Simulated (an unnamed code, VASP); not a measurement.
# Cross-check of Ta2O5 between VASP and the unnamed code, part 2 of 2

One calculation is typed for both programs; each brings its own data sets. How far apart do they land? The cell is taken from a series of runs on this material, whose earlier steps may have relaxed, scaled, displaced or heated it; both programs get it as it stands.

VASP 6.6.1 and the unnamed code.

So far. Step 2 (VASP: single point, HSE06): The run ends at a pressure of 1.71 GPa, with forces up to 0.010 eV/Å.

**3. The unnamed code: single point, HSE06**

Level of this step: the unnamed code beside VASP: Kohn-Sham DFT, plane waves, HSE06 (unnamed code).

The unnamed code runs on its default PAW (the set named soft_2) files.

The same cell, functional and mesh now go to the unnamed code, which takes its cutoff from its data sets.

Contents of input.yaml:

```yaml
crystal:
  lattice:
    - [3.677, 0.0, 0.0]
    - [0.0, 3.897, 0.0]
    - [0.0, 0.0, 6.217]
  atoms:
    - { symbol: Ta, position: [0.5, 0.0, 0.5] }
    - { symbol: Ta, position: [0.0, 0.0, 0.0] }
    - { symbol: O, position: [0.0, 0.0, 0.3219194705] }
    - { symbol: O, position: [0.0, 0.0, 0.6780805295] }
    - { symbol: O, position: [0.5, 0.5, 0.5] }
    - { symbol: O, position: [0.5, 0.0, 0.0] }
    - { symbol: O, position: [0.0, 0.5, 0.0] }
kpoints:
  mp_grid: { grid: [4, 4, 2] }
  band_path:
    path:
      - [0.0, 0.0, 0.0]
      - [0.5, 0.0, 0.0]
      - [0.5, 0.5, 0.0]
      - [0.0, 0.5, 0.0]
      - [0.0, 0.0, 0.5]
      - [0.5, 0.0, 0.5]
      - [0.5, 0.5, 0.5]
      - [0.0, 0.5, 0.5]
      - [0.5, 0.5, 0.35]
    npoints: 1
hamiltonian:
  xc: hse06
scf:
  occupations: { method: fixed }
  n_extra_bands: 6
output:
  eigenvalues: true
```

Command:

```console
> dft run input.yaml --threads 3 --pin off --max-ram 92160MiB --backend cuda --devices 1 --max-vram 13GiB --events-out ev --progress --plain --runs-dir out
```

Numbers of over 12 decimals in the logs are rounded to 6 here.

The log of the run:

```text
scf.n_extra_bands = 6 over 28 filled bands (N_el = 56.0): the run solves 34 bands
GPUs: using 1 of 1 available (devices: 1).
Engine: dft, x86_64-unknown-linux-gnu
Pseudopotentials: kind: paw
Pseudopotential: Ta, paw, valence charge 13, recommended cutoff 420 eV (normal), Ta.paw
Pseudopotential: O, paw, valence charge 6, recommended cutoff 420 eV (normal), O.paw
Functional definition: HSE06
  parameter a = 0.25
  parameter omega = 0.11/bohr
  exchange = pbe_x - a*pbe_x_sr(omega) + a*exact_x_sr(omega)
  correlation = pbe_c
davidson cushion auto → on  (no smearing: the cushion is to keep the highest requested band from converging to the state above it; pin scf.eigensolver.cushion to override)
device memory: the entry about to start is reckoned to put 1.3 GiB on a device that reports 44.2 GiB free (of which the cap on the GPU budget leaves the run 13.0 GiB)
GPU FFT provider: cuFFT
GPU libraries: cuBLAS 13.8.2, cuFFT 12.4.0, cuSOLVER 12.3.4
Crystal: 7 atoms, lattice volume = 89.085 Å³
Basis set: ecut = 420 eV, 1749 PW (Γ)
Bands: 34, of which v1, the nominal top of the filled ones, is band 28 counted from 1 (27 counted from 0)
Symmetry: 8 space group operations
Space group: Pmmm (ITA 47), of the structure as read, at distance tolerance 4.5e-5 Å
k-points: 18 of 32
Non-local potential: Ta, projectors of the file, l = 0: 3, l = 1: 2, l = 2: 2, l = 3: 1
Non-local potential: O, projectors of the file, l = 0: 2, l = 1: 2, l = 2: 1
PAW form: soft (Blöchl's): semilocal exchange-correlation on the pseudo side does not see the compensation charge
PAW frozen core: Ta, regenerated for the run's functional, and the local potential with it (the file was generated under x = pbe(κ = 0.804, μ = 0.219515), c = pbe(β = 0.066725))
PAW frozen core: O, regenerated for the run's functional, and the local potential with it (the file was generated under x = pbe(κ = 0.804, μ = 0.219515), c = pbe(β = 0.066725))
PAW one-centre angular grid: Ta, 590 points (default); XC on 64 Gauss nodes
PAW one-centre angular grid: O, 110 points (default); XC on 96 Gauss nodes
Initial density: superposition of atomic densities (neutral atoms: chi_scale 0, normalization atom), corrected by the library's trained network
Initial wavefunctions: pseudopotential atomic-orbital guess
GPU buffer pool allocated for 30375 grid points (all kernels)
GPU transforms: local potential and band sums: pruned to the plane-wave sphere, on 25×27×45
Functional: x = pbe(κ = 0.804, μ = 0.219515), c = pbe(β = 0.066725), warm-up for x = pbe(κ = 0.804, μ = 0.219515) + 0.25 (exact − pbe) at short range (hse, ω = 0.207870 Å⁻¹), c = pbe(β = 0.066725); HSE06 as pw.x's `hse` composes it (authors' and Libxc's form: `xc: wpbeh`)
SCF iter   1: F=—  HF=-22706.710473 eV  |F-HF|=—  |Δ(HF+E_count)|=         —  Δρ=1.20e-2  dr2=1.68e-1  ethr=1.77e-3  ⟨swp⟩=5.9  Hψ=2743  notcnv=0
preconditioner: auto → none  [insulator: Δε(μ)=0.741 eV  Ē_g=10.625 eV  n_scr=20 (ndim 8)  ℏωp=24.9 eV  f_vac=0.093]
SCF iter   2: F=—  HF=-22706.704448 eV  |F-HF|=—  |Δ(HF+E_count)|=   6.02e-3  Δρ=1.29e-2  dr2=1.41e-1  ethr=3.00e-4  ⟨swp⟩=4.0  Hψ=1789  notcnv=0  defer=1
iter 3 solved again at ethr=6.23e-6 eV; its pass at ethr=2.52e-4 eV (dr2=3.49e-3 eV) is discarded
SCF iter   3: F=—  HF=-22706.674132 eV  |F-HF|=—  |Δ(HF+E_count)|=   3.03e-2  Δρ=2.52e-3  dr2=3.54e-3  ethr=6.23e-6  ⟨swp⟩=3.6  Hψ=3021  notcnv=0
SCF iter   4: F=—  HF=-22706.674665 eV  |F-HF|=—  |Δ(HF+E_count)|=   5.34e-4  Δρ=1.27e-3  dr2=1.21e-3  ethr=6.23e-6  ⟨swp⟩=3.0  Hψ=1522  notcnv=0
SCF iter   5: F=—  HF=-22706.674466 eV  |F-HF|=—  |Δ(HF+E_count)|=   1.99e-4  Δρ=3.45e-4  dr2=5.01e-5  ethr=2.16e-6  ⟨swp⟩=3.3  Hψ=1488  notcnv=0
SCF iter   6: F=—  HF=-22706.674492 eV  |F-HF|=—  |Δ(HF+E_count)|=   2.55e-5  Δρ=1.45e-4  dr2=2.06e-5  ethr=8.94e-8  ⟨swp⟩=3.1  Hψ=1648  notcnv=0
SCF iter   7: F=-22706.674489 eV  HF=-22706.674489 eV  |F-HF|=3.36e-8  |Δ(HF+E_count)|=   2.82e-6  Δρ=5.45e-5  dr2=1.63e-6  ethr=3.68e-8  ⟨swp⟩=3.0  Hψ=1437  notcnv=0
SCF 1 stopped early in 7 iterations: F = -22706.674489 eV  dr2 = 1.63e-6
  greatest PAW one-centre occupation: 0.998 electrons in one spin orbital (limit 2), on the Ta atom at site 1 (counted from 0), in its partial waves of l = 0
device memory: the entry about to start is reckoned to put 1.8 GiB on a device that reports 44.1 GiB free (of which the cap on the GPU budget leaves the run 13.0 GiB)
GPU FFT provider: cuFFT
GPU libraries: cuBLAS 13.8.2, cuFFT 12.4.0, cuSOLVER 12.3.4
Initial density: handed on by an earlier stage of this run
Initial wavefunctions: those handed on with the density
GPU buffer pool allocated for 30375 grid points (all kernels)
GPU transforms: local potential and band sums: pruned to the plane-wave sphere, on 25×27×45
Functional: x = pbe(κ = 0.804, μ = 0.219515) + 0.25 (exact − pbe) at short range (hse, ω = 0.207870 Å⁻¹), c = pbe(β = 0.066725); HSE06 as pw.x's `hse` composes it (authors' and Libxc's form: `xc: wpbeh`)
Exchange kernel: α = 0.2500, screened, ω = 0.2079 Å⁻¹, Wigner–Seitz truncation, v(0) = 1015.3749 eV·Å³, q-mesh 4×4×2, nearest image of the exchange supercell L = 12.43 Å, pair-density grid 18×24×30, without the augmentation charges, whose exchange is taken in its separable form by FFT convolution over the k-point mesh (sized by the pseudopotential files, 25×27×45 at the most), smooth part of the exact exchange by density-matrix convolution in up to 1.74 GiB of GPU memory as planned if the GPU has room (build and FFT work areas not counted)
Frozen-core exchange: fock
SCF iter   1: F=—  HF=-22706.905623 eV  |F-HF|=—  |Δ(HF+E_count)|=         —  Δρ=1.50e-2  dr2=3.41e-1  ethr=2.90e-8  ⟨swp⟩=8.3  Hψ=4077  notcnv=0
preconditioner: auto → none  [insulator: Δε(μ)=2.054 eV  Ē_g=12.801 eV  n_scr=20 (ndim 8)  ℏωp=24.9 eV  f_vac=0.094]
SCF iter   2: F=—  HF=-22706.825423 eV  |F-HF|=—  |Δ(HF+E_count)|=   8.02e-2  Δρ=1.28e-2  dr2=1.28e-1  ethr=2.90e-8  ⟨swp⟩=7.7  Hψ=3828  notcnv=0
SCF iter   3: F=—  HF=-22706.798743 eV  |F-HF|=—  |Δ(HF+E_count)|=   2.67e-2  Δρ=2.99e-3  dr2=9.52e-3  ethr=2.90e-8  ⟨swp⟩=6.9  Hψ=3287  notcnv=0
SCF iter   4: F=—  HF=-22706.827503 eV  |F-HF|=—  |Δ(HF+E_count)|=   2.88e-2  Δρ=2.37e-3  dr2=6.05e-3  ethr=2.90e-8  ⟨swp⟩=5.5  Hψ=2929  notcnv=0
SCF iter   5: F=—  HF=-22706.825746 eV  |F-HF|=—  |Δ(HF+E_count)|=   1.76e-3  Δρ=6.10e-4  dr2=2.29e-4  ethr=2.90e-8  ⟨swp⟩=5.7  Hψ=2799  notcnv=0
SCF iter   6: F=—  HF=-22706.826087 eV  |F-HF|=—  |Δ(HF+E_count)|=   3.41e-4  Δρ=4.45e-4  dr2=1.16e-4  ethr=2.90e-8  ⟨swp⟩=4.8  Hψ=2243  notcnv=0
SCF iter   7: F=-22706.826057 eV  HF=-22706.826058 eV  |F-HF|=1.56e-6  |Δ(HF+E_count)|=   2.88e-5  Δρ=8.54e-5  dr2=5.87e-6  ethr=2.90e-8  ⟨swp⟩=3.9  Hψ=1896  notcnv=0
SCF 2 stopped early in 7 iterations: F = -22706.826057 eV  dr2 = 5.87e-6
  greatest PAW one-centre occupation: 0.998 electrons in one spin orbital (limit 2), on the Ta atom at site 1 (counted from 0), in its partial waves of l = 1
hybrid outer 1: dexx = +3.300e-2 eV, tail = 5.55e-5 eV
GPU FFT provider: cuFFT
GPU libraries: cuBLAS 13.8.2, cuFFT 12.4.0, cuSOLVER 12.3.4
GPU buffer pool allocated for 30375 grid points (all kernels)
GPU transforms: local potential and band sums: pruned to the plane-wave sphere, on 25×27×45
Exchange kernel: α = 0.2500, screened, ω = 0.2079 Å⁻¹, Wigner–Seitz truncation, v(0) = 1015.3749 eV·Å³, q-mesh 4×4×2, nearest image of the exchange supercell L = 12.43 Å, pair-density grid 18×24×30, without the augmentation charges, whose exchange is taken in its separable form by FFT convolution over the k-point mesh (sized by the pseudopotential files, 25×27×45 at the most), smooth part of the exact exchange by density-matrix convolution in up to 1.74 GiB of GPU memory as planned if the GPU has room (build and FFT work areas not counted)
Frozen-core exchange: fock
SCF iter   1: F=—  HF=-22706.825438 eV  |F-HF|=—  |Δ(HF+E_count)|=         —  Δρ=9.89e-5  dr2=8.53e-6  ethr=4.95e-7  ⟨swp⟩=3.3  Hψ=1418  notcnv=0
preconditioner: auto → none  [insulator: Δε(μ)=1.476 eV  Ē_g=12.481 eV  n_scr=20 (ndim 8)  ℏωp=24.9 eV  f_vac=0.096]
iter 2 solved again at ethr=1.24e-9 eV; its pass at ethr=1.42e-8 eV (dr2=6.97e-7 eV) is discarded
SCF iter   2: F=—  HF=-22706.825436 eV  |F-HF|=—  |Δ(HF+E_count)|=   1.43e-6  Δρ=4.11e-5  dr2=8.54e-7  ethr=1.24e-9  ⟨swp⟩=2.2  Hψ=3042  notcnv=0
SCF iter   3: F=—  HF=-22706.825437 eV  |F-HF|=—  |Δ(HF+E_count)|=   9.15e-7  Δρ=2.27e-5  dr2=2.38e-7  ethr=1.24e-9  ⟨swp⟩=4.3  Hψ=1666  notcnv=0  defer=2
SCF iter   4: F=-22706.825437 eV  HF=-22706.825437 eV  |F-HF|=1.20e-8  |Δ(HF+E_count)|=   6.54e-8  Δρ=6.32e-6  dr2=2.44e-8  ethr=3.90e-10  ⟨swp⟩=3.0  Hψ=1439  notcnv=0
SCF 3 converged in 4 iterations: F = -22706.825437 eV  dr2 = 2.44e-8
hybrid outer 2: dexx = +1.195e-6 eV, tail = 6.74e-8 eV, Δε = 2.74e-3 eV (about 1.11e-4 eV left of the loop's levels)
the search or the solves at the SCF's close seem to have found levels that the self-consistency loop had missed (the run counts 2). By its estimate they hold under 1e-12 electrons; where the run keeps them, the occupations were computed again with them
device memory: the entry about to start is reckoned to put 0.5 GiB on a device that reports 43.9 GiB free (of which the cap on the GPU budget leaves the run 13.0 GiB)
NSCF: frozen V_eff on 9 k-points
hybrid SCF converged: 2 outer / 11 inner (+7 warm-up), last move |dexx| = 1.20e-6 eV, tail = 6.74e-8 eV
Stability not checked: this state was not tested for a lower state beside it, because the functional holds exact exchange (a hybrid, or Hartree-Fock), whose exchange loop this test does not read (fock_operator; see scf.lower_state_search)
Free energy (F): -22706.825437 eV
Frozen-core exchange: fock
Harris-Foulkes:  -22706.825437 eV  (|F-HF|=1.20e-8)
Internal energy: -22706.825437 eV  (E = F + TS)
E sigma→0 (E₀):  -22706.825437 eV
Fermi energy:    8.212371 eV
--- Per-component energies (eV) ---
  E_band       = -589.664273
  E_kinetic    = 1603.120453
  E_local      = -3721.298621  (includes V_loc(G=0)·N_el)
  E_nonlocal   = 265.935395
  E_hartree    = 1328.139669
  E_xc         = -641.497838
  E_vxc        = -694.630559  (∫ρ·V_xc dr)
  E_exx        = -169.084412  (= α·E_x^exact, valence–valence)
  E_paw        = -17575.865630  (= ΣΔE_a)
  E_vpaw       = -360.912754  (= ΣTr[D̂ρ^β])
  E_aug_tail   = 0.012545  (compensation charges beyond the density's cutoff)
  E_ewald      = -3789.447729
  E_core_change = -6.839271  (= ΣΔE_core)
  E_smearing   = -0.000000  (= −TS)
  E_closure    = -0.000000  (closes the sum)
  Σ components = -22706.825437   (vs F -22706.825437, Δ=0.00e0)
--- Band table (eV; the first three rows and the last of 18) ---
  k-point 0: bands = [... 24 lower, 6.6398, 7.3116, 7.3842, 7.5263, 10.0341, 10.3034, 10.7042, 11.8789, ... 2 higher]
  k-point 1: bands = [... 24 lower, 5.8859, 6.9722, 7.2929, 7.5215, 10.3222, 10.9440, 10.9632, 11.9897, ... 2 higher]
  k-point 2: bands = [... 24 lower, 5.9258, 6.6166, 6.8389, 7.2436, 10.1996, 11.9104, 11.9631, 12.1271, ... 2 higher]
  k-point 17: bands = [... 24 lower, 4.9171, 5.5254, 7.2729, 8.2124, 10.6284, 12.7952, 13.1391, 14.0226, ... 2 higher]
```

Run time: 26 s. Hardware: 1 × NVIDIA H100 80GB HBM3 (shared by up to 6 runs) with 3 threads of AMD EPYC 7R13 (Zen 3), shared host; peak memory 1.2 GiB.

**4. Comparison**

Known differences besides the potentials themselves: exact exchange at q = 0 is treated differently, which shows on coarse meshes; VASP keeps PBE cores, the unnamed code makes them for the functional; fixed occupations in the unnamed code, narrow Gaussian smearing in VASP; the data sets hold 56 valence electrons in the unnamed code (on its default PAW (the set named soft_2) files) and 52 in VASP; the cutoff is 420 eV in the unnamed code and 520 eV in VASP; VASP takes a coarser grid for exact exchange (PRECFOCK = Fast). Total energies have different zeros and are not compared.

Compared:

| quantity | unnamed code | VASP | difference |
| --- | --- | --- | --- |
| gap on the k mesh (eV) | 1.476 | 1.385 | +0.091 |

A gap on the mesh is an upper bound, since the band edges may lie between its points; neither run holds spin-orbit coupling, which can move the band edges of a compound of Ta.

**5. Summary of results**

```yaml
difference_in_gap_on_the_k_mesh_single_point_hse06: 0.091 eV
```

**Reading.** The difference in gap on the k mesh is 0.091 eV (single point, HSE06), beyond the 0.08 eV picked in this series as the mark of a large difference. The data sets hold unlike numbers of valence electrons (56 in the unnamed code and 52 in VASP), so part of the differences may come from the potentials. What causes the difference of the single point, HSE06 pair stays open here. Such differences can come from data sets, numerical settings and the points named under the comparisons, not from the functional's error against experiment.

[Lines on the potential files, build, host, timing and source positions are cut from VASP's logs without a mark.]

[Logs are printed without paths, hosts, clocks, repeated set-up lines and the standing remarks that a program may print on its own settings, such as how far it seeks lower states.]

[Hosts, paths, dates, database ids (printed as entryN), source tags and the programs' standing remarks are cut or masked in the printed files.]

[VASP runs that did not converge can be left out without a line of their own.]
